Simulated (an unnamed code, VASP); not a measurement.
**Ti32O65 (start site: O_i (4-fold void)) in two plane-wave programs**

Aim: how closely do two programs agree when they are given the same cell, functional and k mesh? The cell is taken from a series of runs on this material, whose earlier steps may have relaxed, scaled, displaced or heated it; both programs get it as it stands.

Program: the unnamed code. Level of theory: plane waves, with VASP 6.6.1 beside it; r2SCAN. Results are calculated unless marked as measured.

### Step 1. The starting structure

The cell holds 97 atoms: 32 Ti and 65 O. Its edges and angles: a = 9.092 Å, b = 11.028 Å, c = 9.789 Å, α = 90.0°, β = 90.0°, γ = 90.0°. It derives from TiO2 (TiO2 (Pbcn)). Nearest the centre at fractional (0.312, 0.062, 0.378): O97 at 1.36 Å, O47 at 1.74 Å, O51 at 1.87 Å, Ti20 at 1.88 Å, O37 at 2.16 Å, O40 at 2.25 Å, O50 at 2.35 Å, O38 at 2.52 Å.

### Step 2. VASP: single point, r2SCAN

A single point takes one fixed geometry, so differences don't come from the geometry; what else differs is listed under the comparison.

Lines of VASP's logs that name or quote its potential files are left out.

Input file INCAR:

```
SYSTEM = Ti32O65
PREC = Accurate
ENCUT = 580
EDIFF = 1E-06
NELM = 120
ISMEAR = -1
SIGMA = 0.01
LREAL = Auto
ALGO = Normal
METAGGA = R2SCAN
LASPH = .TRUE.
NBANDS = 454
LORBIT = 11
LWAVE = .FALSE.
LCHARG = .FALSE.
ISIF = 2
ISYM = 0
GGA_COMPAT = .FALSE.
EFERMI = MIDGAP
LMIXTAU = .TRUE.
```

Input file POSCAR:

```
Ti32O65
1.0
    9.0921923606      0.0000000000      0.0000000000
    0.0000000000     11.0276721923      0.0000000000
    0.0000000000      0.0000000000      9.7892693623
Ti O
32 65
Direct
    0.2393832289      0.3527507724      0.3808324965
    0.9997606428      0.4104336442      0.1274099070
    0.2299024104      0.1581558623      0.1008778693
    0.0024962094      0.0887126310      0.3757718605
[... 2 atom lines left out ...]
    0.2510367384      0.1622777065      0.6245650849
[... 1 atom line left out ...]
    0.2518766325      0.8330127449      0.3758152755
    0.9991230038      0.9094815530      0.1269579576
[... 3 atom lines left out ...]
    0.0031935001      0.9107124293      0.6196672728
[... 5 atom lines left out ...]
    0.5191429762      0.0691117260      0.3844095336
[... 4 atom lines left out ...]
    0.7543599533      0.8319808809      0.3729419288
    0.4988863982      0.9081767859      0.1231660142
[... 3 atom lines left out ...]
    0.4958881030      0.9087727706      0.6325366324
[... 2 atom lines left out ...]
    0.3594797813      0.3035144893      0.0436966336
    0.1090595157      0.4473807947      0.4665825864
    0.3792064778      0.4485609048      0.2891169653
    0.1403686794      0.3055042240      0.2121942358
    0.4180685016      0.2328665295      0.3312326756
    0.1082995424      0.0572800686      0.2048806652
    0.3808622208      0.0548582961      0.0380161960
    0.1416990514      0.1936252156      0.4546351354
    0.3572181467      0.3147108771      0.5456802691
[... 2 atom lines left out ...]
    0.1335683247      0.3095717134      0.7103853871
    0.3632221438      0.1913972148      0.7907636219
    0.1150034354      0.0587985917      0.7079049870
    0.3882162236      0.0586782767      0.5411402191
    0.1255651091      0.1920620776      0.9497261291
    0.3638119773      0.8055783868      0.0408669529
    0.1164516468      0.9416537062      0.4575536585
    0.3935765348      0.9261607156      0.2930362370
    0.1344822674      0.8065723268      0.2104122730
    0.3621052023      0.6884615793      0.2914906107
[... 2 atom lines left out ...]
    0.1334425912      0.6907259662      0.4619877868
    0.3636118089      0.8072792470      0.5433222926
    0.1133546012      0.9404612632      0.9607384423
    0.3835612582      0.9399178287      0.7920127281
    0.1348314238      0.8083732303      0.7109821890
[... 7 atom lines left out ...]
    0.6344578007      0.3090882422      0.2102889441
    0.8661835935      0.1903264756      0.2897604813
    0.6160287501      0.0567616644      0.2107990491
[... 1 atom line left out ...]
    0.6493191101      0.1853824615      0.4631618700
[... 5 atom lines left out ...]
    0.6138826740      0.0571576143      0.7121960653
    0.8905298518      0.0584913074      0.5404894308
[... 2 atom lines left out ...]
    0.6188389731      0.9369351367      0.4652643733
    0.8850903254      0.9394101989      0.2913774000
    0.6368042404      0.8063301312      0.2088518299
[... 12 atom lines left out ...]
    0.3542697479      0.1380511361      0.2764547922
```

Input file KPOINTS:

```
Points of the shifted mesh
8
Reciprocal
 0.2500000000  0.2500000000  0.2500000000 1
 0.2500000000  0.2500000000  0.7500000000 1
 0.2500000000  0.7500000000  0.2500000000 1
 0.2500000000  0.7500000000  0.7500000000 1
 0.7500000000  0.2500000000  0.2500000000 1
 0.7500000000  0.2500000000  0.7500000000 1
 0.7500000000  0.7500000000  0.2500000000 1
 0.7500000000  0.7500000000  0.7500000000 1
```

PAW data sets: Ti_sv and O (PBE family, release 64).

On the command line:

```console
$ export OMP_NUM_THREADS=4
$ mpirun -np 1 vasp_std
```

Numbers of over 12 decimals in the logs are rounded to 6 here.

The program printed:

```text
[banner, memory and clock lines left out]
running    1 mpi-ranks, on    1 nodes
[...]
Offloading initialized ...    1 GPUs detected
[...]
|                                                                             |
|               ----> ADVICE to this user running VASP <----                  |
|                                                                             |
|     You enforced a specific xc type in the INCAR file but a different       |
|     [... a line on the potential file left out ...]
|     I HOPE YOU KNOW WHAT YOU ARE DOING!                                     |
|                                                                             |

 LDA part: xc-table for (None), standard interpolation
 POSCAR, INCAR and KPOINTS ok, starting setup
[...]
entering main loop
       N       E                     dE             d eps       ncg     rms          rms(c)
DAV:   1     0.143660958966E+05    0.14366E+05   -0.40071E+05  7272   0.226E+03
DAV:   2     0.203634980001E+04   -0.12330E+05   -0.11871E+05  7264   0.716E+02
DAV:   3    -0.122401639354E+04   -0.32604E+04   -0.31345E+04  8680   0.310E+02
DAV:   4    -0.160129765256E+04   -0.37728E+03   -0.37604E+03 10144   0.111E+02
[...]
DAV:  18    -0.111983411779E+04   -0.73413E-05   -0.49489E-06  6864   0.573E-03    0.415E-03
DAV:  19    -0.111983412043E+04   -0.26408E-05   -0.13932E-06  5104   0.339E-03    0.183E-03
DAV:  20    -0.111983412007E+04    0.35976E-06   -0.63048E-07  4736   0.232E-03
   1 F= -.11198341E+04 E0= -.11198341E+04  d E =0.000000E+00
```

OUTCAR, selected parts (step 2):

```text
  FREE ENERGIE OF THE ION-ELECTRON SYSTEM (eV)
  ---------------------------------------------------
  free  energy   TOTEN  =     -1119.8341200674 eV

  energy  without entropy=    -1119.8341200674  energy(sigma->0) =    -1119.83412007
```

This run has no spin polarisation, so a moment on Ti, if there is one, isn't seen. The gap is read on the k-mesh alone, so it is an upper bound where the band edges lie off the mesh.

### Step 3. The unnamed code: single point, r2SCAN

The unnamed code runs on its PAW soft_1 files.

The same cell, functional, mesh and smearing now go to the unnamed code.

Input file input.yaml:

```yaml
crystal:
  checkpoint: "../qp1_M1.relax.run"
  host: checkpoint
basis:
  ecutwfc: 500
  xc_grid: 2
hamiltonian:
  xc: r2scan
  pseudopotentials: { kind: paw, paw: { folder: soft_1 } }
kpoints:
  mp_grid: { grid: [2, 2, 2], shift: [0.5, 0.5, 0.5] }
scf:
  occupations: { method: fermi_dirac, width: 0.01 }
  max_iter: 100
output:
  forces: true
  eigenvalues: true
  charged_corrections: { defect_position: [0.312369, 0.062218, 0.378465] }
checkpoint:
  read: "../qp1_M1.relax.run"
  write: "../qp1_M1.point_neutral.run"
  compress: false
  write_wavefunctions: false
  write_every: 100000
```

On the command line:

```console
$ dft run input.yaml --threads 10 --pin off --max-ram 37683MiB --backend cuda --events-out ev --progress --plain --runs-dir out
```

The program printed:

```text
Warning: checkpoint.read: spin treatment differs: saved collinear, current unpolarized; the saved charge density seeds this run and the saved magnetisation is not carried: this deck is unpolarised; the saved density holds an absolute magnetisation of 1.2e0 μB; saved orbitals and DFT+U occupations are not carried; the saved kinetic-energy density and PAW projector densities are carried summed over spin
checkpoint.read: the saved state was converged at a total charge of 1 e, and this run's is 0 e: a saved density that it takes is scaled to its electron count
crystal.checkpoint: the structure is that of <dir>, a `relax` run, at its step 21: its result, under r2scan at a charge of 1 e; 97 atoms read, 0 with a starting moment; this deck's charge is 0 e; crystal.structure_sha256 for this input is
Engine: dft, x86_64-unknown-linux-gnu
Pseudopotentials: kind: paw
Pseudopotential: Ti, paw, valence charge 12, recommended cutoff 500 eV (meta_gga), soft_1/Ti.paw
Pseudopotential: O, paw, valence charge 6, recommended cutoff 500 eV (meta_gga), soft_1/O.paw
Functional definition: r2SCAN
  parameter k0 = 0.174
  parameter k1 = 0.065
  parameter a1 = 4.9479
  exchange = r2scan_x(k0 = k0, k1 = k1, a1 = a1)
  correlation = r2scan_c
device memory: the entry about to start is reckoned to put 18.3 GiB on a device that reports 78.6 GiB free
GPU FFT provider: cuFFT
GPU libraries: cuBLAS 13.8.2, cuFFT 12.4.0, cuSOLVER 12.3.4
Crystal: 97 atoms, lattice volume = 981.528 Å³
Basis set: ecut = 500 eV, 24899 PW (Γ), exchange–correlation on 144×162×144 points (8 copies of the dense FFT grid, shifted against one another)
Bands: 484, of which v1, the nominal top of the filled ones, is band 387 counted from 1 (386 counted from 0)
Symmetry: 1 space group operations
Space group: P1 (ITA 1), of the structure as read, at distance tolerance 9.9e-5 Å
k-points: 4 of 8 (time reversal used)
Non-local potential: Ti, projectors of the file, l = 0: 3, l = 1: 2, l = 2: 3, l = 3: 1
Non-local potential: O, projectors of the file, l = 0: 2, l = 1: 2, l = 2: 1
PAW form: soft (Blöchl's): semilocal exchange-correlation on the pseudo side does not see the compensation charge
PAW frozen core: Ti, regenerated for the run's functional (the file was generated under x = pbe(κ = 0.804, μ = 0.219515), c = pbe(β = 0.066725))
PAW frozen core: O, regenerated for the run's functional (the file was generated under x = pbe(κ = 0.804, μ = 0.219515), c = pbe(β = 0.066725))
PAW one-centre angular grid: Ti, 590 points (default); XC on 160 Gauss nodes
PAW one-centre angular grid: O, 302 points (default); XC on 160 Gauss nodes
Initial density: read from a saved state, or passed on in memory by an earlier SCF of this step, an earlier step, the calling program or the single point that the run made first
Initial wavefunctions: pseudopotential atomic-orbital guess
GPU buffer pool allocated for 419904 grid points (all kernels)
GPU transforms: local potential and band sums: pruned to the plane-wave sphere, on 72×81×72
Functional: x = r2scan, c = r2scan; τ floored in thin density (d = 2e-4 eV/Å³)
iter 1 solved again at ethr=4.93e-4 eV; its pass at ethr=3.10e-3 eV (dr2=3.81e0 eV) is discarded
SCF iter   1: F=—  HF=-117245.526569 eV  |F-HF|=—  |Δ(HF+E_count)|=         —  Δρ=1.54e-2  dr2=3.81e0  dr2_τ=1.11e-1  ethr=4.93e-4  ⟨swp⟩=2.5  Hψ=8357  notcnv=0
preconditioner: auto → Resta (q_TF=auto, 2.622 Å⁻¹)  ε∞=7.7  [insulator: Δε(μ)=2.670 eV  Ē_g=10.402 eV  σ=0.010 eV  W_gap=1.00  n_scr=286 (ndim 8)  ℏωp=27.0 eV  f_vac=0.016  D(μ)=0.00/eV (n_scr^D=0)  ε∞_Penn≈7.7]
SCF iter   2: F=—  HF=-117244.768500 eV  |F-HF|=—  |Δ(HF+E_count)|=   7.58e-1  Δρ=6.15e-3  dr2=6.10e-1  dr2_τ=3.95e-2  ethr=4.92e-4  ⟨swp⟩=3.5  Hψ=3370  notcnv=0
SCF iter   3: F=—  HF=-117244.656782 eV  |F-HF|=—  |Δ(HF+E_count)|=   1.12e-1  Δρ=2.97e-3  dr2=1.24e-1  dr2_τ=6.07e-3  ethr=7.88e-5  ⟨swp⟩=2.0  Hψ=3340  notcnv=0  defer=312
SCF iter   4: F=—  HF=-117244.641986 eV  |F-HF|=—  |Δ(HF+E_count)|=   1.48e-2  Δρ=1.76e-3  dr2=3.22e-2  dr2_τ=3.60e-3  ethr=1.60e-5  ⟨swp⟩=5.8  Hψ=3212  notcnv=0  defer=168
automatic band count: iteration 4 solves 448 bands in place of 484: the levels show a gap, and the empty bands left out lie too high to hold charge; the band table lists the bands solved (type scf.n_extra_bands for more)
SCF iter   5: F=—  HF=-117244.633394 eV  |F-HF|=—  |Δ(HF+E_count)|=   8.59e-3  Δρ=6.09e-4  dr2=3.85e-3  dr2_τ=3.75e-4  ethr=4.16e-6  ⟨swp⟩=2.2  Hψ=3558  notcnv=0  defer=175
SCF iter   6: F=—  HF=-117244.637522 eV  |F-HF|=—  |Δ(HF+E_count)|=   4.13e-3  Δρ=2.84e-4  dr2=6.09e-4  dr2_τ=6.10e-5  ethr=4.97e-7  ⟨swp⟩=2.0  Hψ=2722  notcnv=0  defer=175
SCF iter   7: F=—  HF=-117244.633488 eV  |F-HF|=—  |Δ(HF+E_count)|=   4.03e-3  Δρ=1.03e-4  dr2=1.08e-4  dr2_τ=1.18e-5  ethr=7.87e-8  ⟨swp⟩=2.0  Hψ=3041  notcnv=0  defer=175
[...]
k-point 2: bands = [... 383 lower, 8.5566, 8.5854, 9.4455, 10.7054, 11.7563, 11.7736, 11.8290, 11.8606, ... 57 higher]
  k-point 3: bands = [... 383 lower, 8.5378, 8.6082, 9.4203, 10.7049, 11.7714, 11.7929, 11.8089, 11.8247, ... 57 higher]
```

The job ended after 4.2 s (1 × NVIDIA H100 80GB HBM3 with 10 threads of AMD EPYC 7R13 (Zen 3), shared host; peak memory 1.5 GiB).

### Step 4. Side by side

Known differences besides the potentials themselves: VASP keeps PBE cores, the unnamed code makes them for the functional; the cutoff is 500 eV in the unnamed code and 580 eV in VASP (PREC = Accurate, projectors in real space); in our runs with r2SCAN, forces from VASP's data set Ti_sv part from the unnamed code's all-electron ones, so neither program is the reference here. Total energies have different zeros and are not compared.

Compared:

| quantity | unnamed code | VASP | difference |
| --- | --- | --- | --- |
| gap on the k mesh (eV) | 1.046 | 1.065 | -0.018 |

Forces on 7 of the 97 atoms, those with the largest forces and the largest differences (eV/Å; atoms numbered as in POSCAR):

| atom | unnamed code x, y, z | VASP x, y, z |
| --- | --- | --- |
| Ti1 | 1.550, -1.505, -0.446 | 1.622, -1.635, -0.463 |
| Ti3 | 1.280, -0.261, 1.720 | 1.365, -0.198, 1.861 |
| Ti18 | -0.043, -0.832, 0.668 | -0.047, -0.742, 0.673 |
| Ti20 | -2.192, 1.990, -1.393 | -2.200, 1.939, -1.387 |
| O37 | 0.819, 2.202, 1.192 | 1.076, 2.798, 1.452 |
| O41 | 0.231, 0.586, 1.014 | 0.197, 0.527, 1.012 |
| O97 | -1.475, -2.653, -1.414 | -1.833, -3.161, -1.750 |

The forces differ by 76 meV/Å r.m.s., which is 16.2 % of the r.m.s. force of 0.468 eV/Å (both taken over all components). A gap on the mesh is an upper bound, since the band edges may lie between its points.

### Step 5. What came out

| Quantity | Value |
| --- | --- |
| r.m.s. force difference (single point, r2SCAN) | 16 % of the r.m.s. force |

**Reading.** The r.m.s. force difference is 16 % of the r.m.s. force (single point, r2SCAN), beyond the 3 % picked in this series as the mark of a large difference. What causes the difference of the single point, r2SCAN pair stays open here. Such differences can come from data sets, numerical settings and the points named under the comparisons, not from the functional's error against experiment.

[Lines on the potential files, build, host, timing and source positions are cut from VASP's logs without a mark.]

[Logs are printed without paths, hosts, clocks, repeated set-up lines and the standing remarks that a program may print on its own settings, such as how far it seeks lower states.]

[Hosts, paths, dates, database ids (printed as entryN), source tags and the programs' standing remarks are cut or masked in the printed files.]

[VASP runs that did not converge can be left out without a line of their own.]
